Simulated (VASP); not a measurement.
# MgZn3 (Pm-3m) in VASP: a series of runs, part 2 of 2

VASP 6.6.1. The steps go on from the part before.

### 3 Single point, PBEsol+D4

Input file INCAR:

```
ALGO = Normal ; EDIFF = 1E-6
ENCUT = 520 ; GGA = PS
ISIF = 2 ; ISMEAR = 1
IVDW = 13 ; LASPH = True
LCHARG = False ; LREAL = False
LWAVE = False ; NBANDS = 27
NELM = 80 ; PREC = Accurate
SIGMA = 0.15
```

Input file KPOINTS:

```
k-points
0
Gamma
  5 5 5
```

Input file POSCAR:

```
MgZn3
1.0
    3.9662863200      0.0000000000      0.0000000000
    0.0000000000      3.9662863200      0.0000000000
    0.0000000000      0.0000000000      3.9662863200
Mg Zn
1 3
Direct
    0.0000000000      0.0000000000      0.0000000000
    0.5000000000      0.5000000000      0.0000000000
    0.5000000000      0.0000000000      0.5000000000
    0.0000000000      0.5000000000      0.4949574997
```

Potentials or basis: VASP PAW PBE potentials, release 64 (Mg, Zn).

On the command line:

```console
$ cat potpaw_PBE.64/Mg/POTCAR potpaw_PBE.64/Zn/POTCAR > POTCAR
$ mpirun -np 1 vasp_std > vasp.out
```

OUTCAR:

```text
EDIFF = 1E-6
   ENCUT = 520
   GGA = PS
   ISIF = 2
   ISMEAR = 1
   IVDW = 13
   LASPH = True
   LREAL = False
   NELM = 80
   PREC = Accurate

 ion  position               nearest neighbor table
   1  0.000  0.000  0.000-   4 2.79   4 2.79   2 2.80   3 2.80   2 2.80   3 2.80   2 2.80   3 2.80
                             3 2.80   2 2.80   4 2.82   4 2.82
   2  0.500  0.500  0.000-   4 2.79   4 2.79   1 2.80   3 2.80   1 2.80   3 2.80   3 2.80   1 2.80
                             3 2.80   1 2.80   4 2.82   4 2.82
   3  0.500  0.000  0.500-   1 2.80   2 2.80   1 2.80   2 2.80   2 2.80   2 2.80   1 2.80   1 2.80
                             4 2.80   4 2.80   4 2.80   4 2.80
   4  0.000  0.500  0.495-   1 2.79   2 2.79   1 2.79   2 2.79   3 2.80   3 2.80   3 2.80   3 2.80
                             2 2.82   1 2.82   2 2.82   1 2.82

  LATTYP: Found a simple cubic cell.
 ALAT       =     3.9662863200

  Lattice vectors:

 A1 = (   3.9662863200,   0.0000000000,   0.0000000000)
 A2 = (   0.0000000000,   3.9662863200,   0.0000000000)
 A3 = (   0.0000000000,   0.0000000000,   3.9662863200)

Analysis of symmetry for initial positions (statically):
=====================================================================
 Subroutine PRICEL returns:
 Original cell was already a primitive cell.

 Routine SETGRP: Setting up the symmetry group for a
 simple cubic supercell.

 Subroutine GETGRP returns: Found  4 space group operations
 (whereof  4 operations were pure point group operations)
 out of a pool of 48 trial point group operations.

The static configuration has the point symmetry C_2v.

Analysis of symmetry for dynamics (positions and initial velocities):
=====================================================================
 Subroutine PRICEL returns:
 Original cell was already a primitive cell.

 Routine SETGRP: Setting up the symmetry group for a
 simple cubic supercell.

 Subroutine GETGRP returns: Found  4 space group operations
 (whereof  4 operations were pure point group operations)
 out of a pool of 48 trial point group operations.

The dynamic configuration has the point symmetry C_2v.

 Subroutine INISYM returns: Found  4 space group operations
 (whereof  4 operations are pure point group operations),
 and found     1 'primitive' translations

----------------------------------------------------------------------------------------

                                     Primitive cell

  volume of cell :      62.3953

  direct lattice vectors                    reciprocal lattice vectors
     3.966286320  0.000000000  0.000000000     0.252125016  0.000000000  0.000000000
     0.000000000  3.966286320  0.000000000     0.000000000  0.252125016  0.000000000
     0.000000000  0.000000000  3.966286320     0.000000000  0.000000000  0.252125016

  length of vectors
     3.966286320  3.966286320  3.966286320     0.252125016  0.252125016  0.252125016

  position of ions in fractional coordinates (direct lattice)
     0.000000000  0.000000000  0.000000000
     0.500000000  0.500000000  0.000000000
     0.500000000  0.000000000  0.500000000
     0.000000000  0.500000000  0.494957500

  ion indices of the primitive-cell ions
   primitive index   ion index
                 1           1
                 2           2
                 3           3
                 4           4

[... 29 lines left out ...]
  0.200000  0.000000  0.000000      2.000000
  0.000000  0.200000  0.000000      2.000000
  0.000000  0.000000  0.200000      2.000000
  0.400000  0.000000  0.000000      2.000000
  0.000000  0.400000  0.000000      2.000000
[... 16 lines left out ...]
  0.200000  0.200000  0.400000      8.000000
  0.400000  0.400000  0.200000      8.000000
 [... further k-points ...]
   k-points           NKPTS =     27   k-points in BZ     NKDIM =     27   number of bands    NBANDS=     27
   number of dos      NEDOS =    301   number of ions     NIONS =      4
   total plane-waves  NPLWV =  27000
   dimension x,y,z NGX =    30 NGY =   30 NGZ =   30
   dimension x,y,z NGXF=    60 NGYF=   60 NGZF=   60
   ions per type =               1   3
   NGX,Y,Z   is equivalent  to a cutoff of  12.57, 12.57, 12.57 a.u.
   NGXF,Y,Z  is equivalent  to a cutoff of  25.15, 25.15, 25.15 a.u.
 SYSTEM =  unknown system
   PREC   = accura    normal or accurate (medium, high low for compatibility)
   ISTART =      0    job   : 0-new  1-cont  2-samecut
   ICHARG =      2    charge: 1-file 2-atom 10-const
   ISPIN  =      1    spin polarized calculation?
   LNONCOLLINEAR =      F non collinear calculations
   LSORBIT =      F    spin-orbit coupling
   LASPH  =      T    aspherical Exc in radial PAW
   ENCUT  =  520.0 eV  38.22 Ry    6.18 a.u.   7.37  7.37  7.37*2*pi/ulx,y,z
   NELM   =     80;   NELMIN=  2; NELMDL= -5     # of ELM steps
   EDIFF  = 0.1E-05   stopping-criterion for ELM
   LREAL  =      F    real-space projection
   EDIFFG = 0.1E-04   stopping-criterion for IOM
   NSW    =      0    number of steps for IOM
   IBRION =     -1    ionic relax: 0-MD 1-quasi-New 2-CG
   NFREE  =      0    steps in history (QN), initial steepest desc. (CG)
   ISIF   =      2    stress and relaxation
   ISYM   =      2    0-nonsym 1-usesym 2-fastsym
   POTIM  = 0.5000    time-step for ionic-motion
   TEBEG  =    0.0;   TEEND  =   0.0 temperature during run
   PSTRESS=    0.0 pullay stress
   NELECT =      38.0000    total number of electrons
   NUPDOWN=      -1.0000    fix difference up-down
   EMIN   =  10.00;   EMAX   =-10.00  energy-range for DOS
   EFERMI =   0.00;   METHOD = LEGACY
   ISMEAR =     1;   SIGMA  =   0.15  broadening in eV -4-tet -1-fermi 0-gaus
   EFERMI_NEDOS =   21; number of points for ismear=-14 and -15
   IALGO  =     38    algorithm
   IMIX   =      4    mixing-type and parameters
     AMIX     =   0.40;   BMIX     =  1.00
     AMIX_MAG =   1.60;   BMIX_MAG =  1.00
  volume/ion in A,a.u.               =      15.60       105.27
  Fermi-wavevector in a.u.,A,eV,Ry     =   1.387667  2.622311 26.199652  1.925620
  Thomas-Fermi vector in A             =   2.511866
   LORBIT       =      0    0 simple, 1 ext, 2 COOP (PROOUT), +10 PAW based schemes
   GGA     = PS    functional components
   LHFCALC =     F    Hartree Fock is set to
   AEXX    =    0.0000 exact exchange contribution
   IVDW    =    13    specifies the selected vdW correction
   LEPSILON=     F    determine dielectric tensor
   LRPA    =     F    only Hartree local field effects (RPA)
 non-spin polarized calculation
 Methfessel and Paxton  Order N= 1 SIGMA  =   0.15
  energy-cutoff  :      520.00
  volume of cell :       62.40
 maximum number of plane-waves:      1743
 NGX is ok and might be reduce to    30
   NGX = 15   NGY = 15   NGZ = 15

 number of electron      38.0000065 magnetization

 Free energy of the ion-electron system (eV)
  ---------------------------------------------------
  ext. energy  EPLUGINS =         0.00000000
  ---------------------------------------------------
  free energy    TOTEN  =        -6.58961862 eV

  energy without entropy =       -6.59233277  energy(sigma->0) =       -6.59052334

 E-fermi :   3.4307     XC(G=0): -11.1299

 val. band max:        3.4266464090   @ k =   0.4000   0.4000   0.4000
 cond. band min:       3.4575348764   @ k =   0.0000   0.2000   0.2000
 fundamental gap:      0.0308884674
 Fermi energy:         3.4307399613

 k-point     1 :       0.0000    0.0000    0.0000
  band No.  band energies     occupation
      1      -6.5827      2.00000
      2      -4.8629      2.00000
      3      -4.6755      2.00000
      4      -4.6753      2.00000
      5      -4.6752      2.00000
      6      -4.6229      2.00000
[... 709 lines left out ...]
     26      12.9790      0.00000
     27      14.1482      0.00000

 [... further k-points ...]

------------------------ aborting loop because EDIFF is reached ----------------------------------------

  DFT-D4 for vdW energy calculation

  Edisp (eV):   -0.58549

  FORCE on cell =-STRESS in cart. coord.  units (eV):
  Direction    XX          YY          ZZ          XY          YZ          ZX
  --------------------------------------------------------------------------------------
  -------------------------------------------------------------------------------------
  Total      -0.56346    -0.56202    -0.56634     0.00000     0.00000     0.00000
  in kB     -14.46837   -14.43144   -14.54248     0.00000     0.00000     0.00000
  external pressure =      -14.48 kB  Pullay stress =        0.00 kB

 VOLUME and BASIS-vectors are now :
 -----------------------------------------------------------------------------
  energy-cutoff  :      520.00
  volume of cell :       62.40
      direct lattice vectors                 reciprocal lattice vectors
     3.966286320  0.000000000  0.000000000     0.252125016  0.000000000  0.000000000
     0.000000000  3.966286320  0.000000000     0.000000000  0.252125016  0.000000000
     0.000000000  0.000000000  3.966286320     0.000000000  0.000000000  0.252125016

 POSITION                                       TOTAL-FORCE (eV/Angst)
 -----------------------------------------------------------------------------------
      0.00000      0.00000      0.00000         0.000000      0.000000     -0.050141
      1.98314      1.98314      0.00000         0.000000      0.000000     -0.016017
      1.98314      0.00000      1.98314         0.000000      0.000000     -0.006642
      0.00000      1.98314      1.96314         0.000000      0.000000      0.072800
 -----------------------------------------------------------------------------------
    total drift:                                0.000000      0.000000      0.001791

  FREE ENERGIE OF THE ION-ELECTRON SYSTEM (eV)
  ---------------------------------------------------
  free  energy   TOTEN  =        -7.1751106502 eV

  energy  without entropy=       -7.1778247938  energy(sigma->0) =       -7.17601536
```

It took 17 s on 1 thread of Intel Xeon Platinum 8481C at 2.70GHz (Sapphire Rapids), shared host; peak memory 0.19 GiB.

Results:

```
Free energy                : -7.1751 eV
Pressure                   : -1.4 GPa
Largest force              : 0.073 eV/Å
Band gap on the k mesh     : none (metal or under the smearing width)
Dispersion energy per atom : -0.146 eV
```

Forces on the atoms (eV/Å):
```
Mg   0.000  0.000 -0.050
Zn   0.000  0.000 -0.016
Zn   0.000  0.000 -0.007
Zn   0.000  0.000  0.073
```

Levels at points of the mesh, in eV from the Fermi level:
| k point | band 17 | band 18 | band 19 | band 20 | band 21 | band 22 |
| --- | --- | --- | --- | --- | --- | --- |
| (0.00, 0.00, 0.00) | -0.94 | -0.94 | -0.94 | 0.70 | 0.70 | 3.31 |

Caveat: the PAW data sets were made with another functional, which shifts forces and pressure a little; pairwise dispersion overbinds metals, which lowers pressure and volume.
